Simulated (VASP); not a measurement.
# KRb2AsF6 (Fm-3m) in VASP: vibrations by perturbation theory with PBEsol

Aim: the vibrations by perturbation theory of KRb2AsF6 with PBEsol.

Everything below comes from runs of VASP 6.6.1. Logs are shortened: lines on timing, memory, paths and dates and some standing lists are left out, and cuts for length are marked.

### 1 The cell of the first run

It takes space group Fm-3m (No. 225, cubic). Conventional cell: a = 9.078 Å, b = 9.078 Å, c = 9.078 Å, α = 90.00°, β = 90.00°, γ = 90.00°. Within 3.3 Å of K (site symmetry m-3m) lie 6 F at 2.49 Å. Within 4.2 Å of Rb (site symmetry -43m) lie 12 F at 3.22 Å and 4 As at 3.93 Å and 4 K at 3.93 Å. As (site symmetry m-3m) has 6 F at 2.05 Å within 2.7 Å. Within 2.7 Å of F (site symmetry 4mm) lie 1 As at 2.05 Å and 1 K at 2.49 Å.

### 2 Vibrations by perturbation theory, PBEsol

The input, INCAR:

```
SYSTEM = KRb2AsF6
PREC = Accurate
ENCUT = 600
EDIFF = 1E-8
ISMEAR = 0
SIGMA = 0.05
LREAL = .FALSE.
LASPH = .TRUE.
NELM = 120
ALGO = Normal
ISIF = 2
LWAVE = .FALSE.
LCHARG = .FALSE.
GGA = PS
IBRION = 8
NSW = 1
GGA_COMPAT = .FALSE.
KPAR = 4
```

The input, KPOINTS:

```
regular mesh
0
G
  4 4 4
  0 0 0
```

The input, POSCAR:

```
KRb2AsF6
1.0
    0.0000000000      4.5391449497      4.5391449497
    4.5391449497      0.0000000000      4.5391449497
    4.5391449497      4.5391449497      0.0000000000
K Rb As F
1 2 1 6
Direct
    0.5000000000      0.5000000000      0.5000000000
    0.7500000000      0.7500000000      0.7500000000
    0.2500000000      0.2500000000      0.2500000000
    0.0000000000      0.0000000000      0.0000000000
    0.7744097056      0.2255902944      0.2255902944
    0.2255902944      0.2255902944      0.7744097056
    0.2255902944      0.7744097056      0.7744097056
    0.2255902944      0.7744097056      0.2255902944
    0.7744097056      0.2255902944      0.7744097056
    0.7744097056      0.7744097056      0.2255902944
```

Potentials or basis: VASP PAW PBE potentials, release 64 (K_sv, Rb_sv, As, F).

On the command line:

```
$ cat potpaw_PBE.64/K_sv/POTCAR potpaw_PBE.64/Rb_sv/POTCAR potpaw_PBE.64/As/POTCAR potpaw_PBE.64/F/POTCAR > POTCAR
$ mpirun -np 4 vasp_std > vasp.out
```

OUTCAR:

```text
SYSTEM = KRb2AsF6
   PREC = Accurate
   ENCUT = 600
   EDIFF = 1E-8
   ISMEAR = 0
   LREAL = .FALSE.
   LASPH = .TRUE.
   NELM = 120
   ISIF = 2
   GGA = PS
   IBRION = 8
   NSW = 1

 ion  position               nearest neighbor table
   1  0.500  0.500  0.500-   5 2.49   6 2.49   7 2.49   8 2.49   9 2.49  10 2.49   2 3.93   3 3.93
                             3 3.93   3 3.93   3 3.93   2 3.93   2 3.93   2 3.93
   2  0.750  0.750  0.750-   7 3.22   9 3.22  10 3.22   5 3.22   8 3.22  10 3.22   5 3.22   6 3.22
                             9 3.22   6 3.22   7 3.22   8 3.22   1 3.93   4 3.93   1 3.93   1 3.93
   3  0.250  0.250  0.250-   5 3.22   9 3.22  10 3.22   7 3.22   8 3.22  10 3.22   6 3.22   7 3.22
                             9 3.22   5 3.22   6 3.22   8 3.22   4 3.93   1 3.93   4 3.93   4 3.93
   4  0.000  0.000  0.000-   5 2.05   6 2.05   7 2.05   8 2.05   9 2.05  10 2.05   2 3.93   3 3.93
                             2 3.93   2 3.93   2 3.93   3 3.93   3 3.93   3 3.93
   5  0.774  0.226  0.226-   4 2.05   1 2.49   2 3.22   3 3.22   2 3.22   3 3.22
   6  0.226  0.226  0.774-   4 2.05   1 2.49   2 3.22   3 3.22   2 3.22   3 3.22
[... 669 lines left out ...]
  6Y     0.000000   -0.033253   -0.000000    0.294524   -0.126712    0.000000   -0.294524   -0.126712    0.000000    0.000000    1.434753   -0.000000   -0.000000   -0.005796   -0.000000    0.000000   -0.711438    0.000000   -0.000000   -0.005796   -0.000000    0.000000   -0.275182   -0.615130    0.000000   -0.275182    0.615130    0.000000    0.125318    0.000000
  6Z     0.000000   -0.000000    1.283099    0.000000    0.000000    0.063105    0.000000    0.000000    0.063105    0.000000    0.000000    3.492567   -1.355603    0.000000   -0.274032    0.000000    0.000000   -7.610316    1.355603    0.000000   -0.274032    0.000000   -1.355603   -0.274032    0.000000    1.355603   -0.274032    0.000000    0.000000    3.804569
  7X     1.283099    0.000000    0.000000    0.063105    0.000000    0.000000    0.063105    0.000000    0.000000    3.492567    0.000000    0.000000    3.804569    0.000000    0.000000   -0.274032    0.000000    1.355603   -7.610316    0.000000    0.000000   -0.274032    1.355603    0.000000   -0.274032   -1.355603    0.000000   -0.274032    0.000000   -1.355603
  7Y     0.000000   -0.033253   -0.000000   -0.000000   -0.126712   -0.294524    0.000000   -0.126712    0.294524    0.000000    1.434753    0.000000    0.000000    0.125318    0.000000   -0.000000   -0.005796   -0.000000   -0.000000   -0.711438    0.000000    0.615130   -0.275182   -0.000000   -0.615130   -0.275182   -0.000000   -0.000000   -0.005796   -0.000000
  7Z     0.000000   -0.000000   -0.033253   -0.000000   -0.294524   -0.126712   -0.000000    0.294524   -0.126712    0.000000    0.000000    1.434753   -0.000000    0.000000    0.125318    0.615130    0.000000   -0.275182    0.000000    0.000000   -0.711438   -0.000000   -0.000000   -0.005796    0.000000   -0.000000   -0.005796   -0.615130    0.000000   -0.275182
  8X    -0.033253   -0.000000    0.000000   -0.126712    0.000000    0.294524   -0.126712   -0.000000   -0.294524    1.434753   -0.000000    0.000000   -0.275182   -0.615130   -0.000000   -0.005796    0.000000   -0.000000   -0.275182    0.615130    0.000000   -0.711438    0.000000    0.000000    0.125318    0.000000    0.000000   -0.005796   -0.000000   -0.000000
  8Y     0.000000    1.283099   -0.000000    0.000000    0.063105    0.000000    0.000000    0.063105    0.000000    0.000000    3.492567    0.000000   -1.355603   -0.274032    0.000000    0.000000   -0.274032   -1.355603    1.355603   -0.274032    0.000000    0.000000   -7.610316    0.000000    0.000000    3.804569    0.000000    0.000000   -0.274032    1.355603
  8Z    -0.000000   -0.000000   -0.033253    0.294524   -0.000000   -0.126712   -0.294524   -0.000000   -0.126712    0.000000   -0.000000    1.434753   -0.000000    0.000000   -0.005796    0.000000   -0.615130   -0.275182    0.000000   -0.000000   -0.005796    0.000000   -0.000000   -0.711438    0.000000    0.000000    0.125318    0.000000    0.615130   -0.275182
  9X    -0.033253   -0.000000    0.000000   -0.126712   -0.000000   -0.294524   -0.126712    0.000000    0.294524    1.434753   -0.000000    0.000000   -0.275182    0.615130    0.000000   -0.005796   -0.000000   -0.000000   -0.275182   -0.615130   -0.000000    0.125318    0.000000    0.000000   -0.711438    0.000000    0.000000   -0.005796    0.000000   -0.000000
  9Y     0.000000    1.283099   -0.000000    0.000000    0.063105    0.000000    0.000000    0.063105    0.000000    0.000000    3.492567    0.000000    1.355603   -0.274032    0.000000    0.000000   -0.274032    1.355603   -1.355603   -0.274032    0.000000    0.000000    3.804569    0.000000    0.000000   -7.610316    0.000000    0.000000   -0.274032   -1.355603
  9Z    -0.000000   -0.000000   -0.033253   -0.294524   -0.000000   -0.126712    0.294524   -0.000000   -0.126712    0.000000   -0.000000    1.434753    0.000000   -0.000000   -0.005796    0.000000    0.615130   -0.275182   -0.000000    0.000000   -0.005796    0.000000    0.000000    0.125318    0.000000   -0.000000   -0.711438    0.000000   -0.615130   -0.275182
 10X    -0.033253   -0.000000   -0.000000   -0.126712   -0.294524    0.000000   -0.126712    0.294524    0.000000    1.434753    0.000000   -0.000000   -0.275182   -0.000000    0.615130    0.125318    0.000000    0.000000   -0.275182   -0.000000   -0.615130   -0.005796   -0.000000    0.000000   -0.005796   -0.000000    0.000000   -0.711438    0.000000    0.000000
 10Y     0.000000   -0.033253   -0.000000   -0.294524   -0.126712    0.000000    0.294524   -0.126712    0.000000    0.000000    1.434753   -0.000000   -0.000000   -0.005796   -0.000000    0.000000    0.125318    0.000000   -0.000000   -0.005796   -0.000000    0.000000   -0.275182    0.615130    0.000000   -0.275182   -0.615130    0.000000   -0.711438    0.000000
 10Z     0.000000   -0.000000    1.283099    0.000000    0.000000    0.063105    0.000000    0.000000    0.063105    0.000000    0.000000    3.492567    1.355603    0.000000   -0.274032    0.000000    0.000000    3.804569   -1.355603    0.000000   -0.274032    0.000000    1.355603   -0.274032    0.000000   -1.355603   -0.274032    0.000000    0.000000   -7.610316

 Eigenvectors and eigenvalues of the dynamical matrix
   1 f  =   14.717463 THz    92.472547 2PiTHz  490.921721 cm-1    60.866509 meV
   2 f  =   10.581524 THz    66.485675 2PiTHz  352.961641 cm-1    43.761646 meV
   3 f  =   10.581524 THz    66.485675 2PiTHz  352.961641 cm-1    43.761646 meV
   4 f  =    9.345965 THz    58.722430 2PiTHz  311.747838 cm-1    38.651788 meV
   5 f  =    9.345965 THz    58.722430 2PiTHz  311.747838 cm-1    38.651788 meV
   6 f  =    9.345965 THz    58.722430 2PiTHz  311.747838 cm-1    38.651788 meV
[... 16 lines left out ...]
  23 f  =    0.048302 THz     0.303493 2PiTHz    1.611194 cm-1     0.199763 meV
  24 f  =    0.048302 THz     0.303493 2PiTHz    1.611194 cm-1     0.199763 meV
  25 f/i=    0.715567 THz     4.496042 2PiTHz   23.868757 cm-1     2.959347 meV
  26 f/i=    0.715567 THz     4.496042 2PiTHz   23.868757 cm-1     2.959347 meV
  27 f/i=    0.715567 THz     4.496042 2PiTHz   23.868757 cm-1     2.959347 meV
  28 f/i=    2.249943 THz    14.136812 2PiTHz   75.050035 cm-1     9.305014 meV
  29 f/i=    2.249943 THz    14.136812 2PiTHz   75.050035 cm-1     9.305014 meV
  30 f/i=    2.249943 THz    14.136812 2PiTHz   75.050035 cm-1     9.305014 meV

 ELASTIC MODULI CONTR FROM IONIC RELAXATION (kBar)
 Direction    XX          YY          ZZ          XY          YZ          ZX
 --------------------------------------------------------------------------------
 XX        -200.2694   -115.7178   -115.7178      0.0000      0.0000     -0.0000
 YY        -115.7178   -200.2694   -115.7178      0.0000      0.0000      0.0000
 ZZ        -115.7178   -115.7178   -200.2694      0.0000      0.0000     -0.0000
 XY           0.0000      0.0000      0.0000    -91.8015      0.0000     -0.0000
 YZ           0.0000      0.0000      0.0000      0.0000    -91.8015      0.0000
 ZX          -0.0000     -0.0000     -0.0000     -0.0000      0.0000    -91.8015
 --------------------------------------------------------------------------------
```

OSZICAR:

```text
N       E                     dE             d eps       ncg     rms          rms(c)
DAV:   1     0.608059058098E+03    0.60806E+03   -0.42177E+04   704   0.176E+03
DAV:   2    -0.654916609313E+01   -0.61461E+03   -0.60553E+03   892   0.388E+02
DAV:   3    -0.475772637998E+02   -0.41028E+02   -0.40922E+02   880   0.104E+02
[... 112 lines left out ...]
RMM:   9    -0.540702663726E+00    0.34952E-06   -0.27838E-07  5054   0.785E-04    0.966E-05
RMM:  10    -0.540703664547E+00   -0.10008E-05   -0.13556E-08  5095   0.475E-04    0.330E-05
RMM:  11    -0.540703433694E+00    0.23085E-06   -0.21736E-09  5342   0.289E-04    0.238E-05
RMM:  12    -0.540703368053E+00    0.65641E-07   -0.74566E-08  5354   0.197E-04    0.919E-06
RMM:  13    -0.540703375603E+00   -0.75494E-08   -0.21363E-08  5362   0.145E-04    0.335E-06
 Linear response finished
```

It took 18 min on 4 MPI ranks of Intel Xeon Platinum 8259CL at 2.50GHz (Skylake/Cascade Lake), shared host; peak memory 0.98 GiB.

Results:

| Item | Value |
| --- | --- |
| Highest phonon frequency at Γ, LO-TO splitting left out | 491 cm⁻¹ |
| Most unstable mode | 75i cm⁻¹ |

Phonon frequencies in cm⁻¹ (negative: imaginary):
| q point | frequencies |
| --- | --- |
| (0.000, 0.000, 0.000) | -75 -75 -75 -24 -24 -24 2 2 2 38 38 38 91 91 91 98 98 98 175 175 175 216 216 216 312 312 312 353 353 491 |

Caveat: some modes are imaginary.
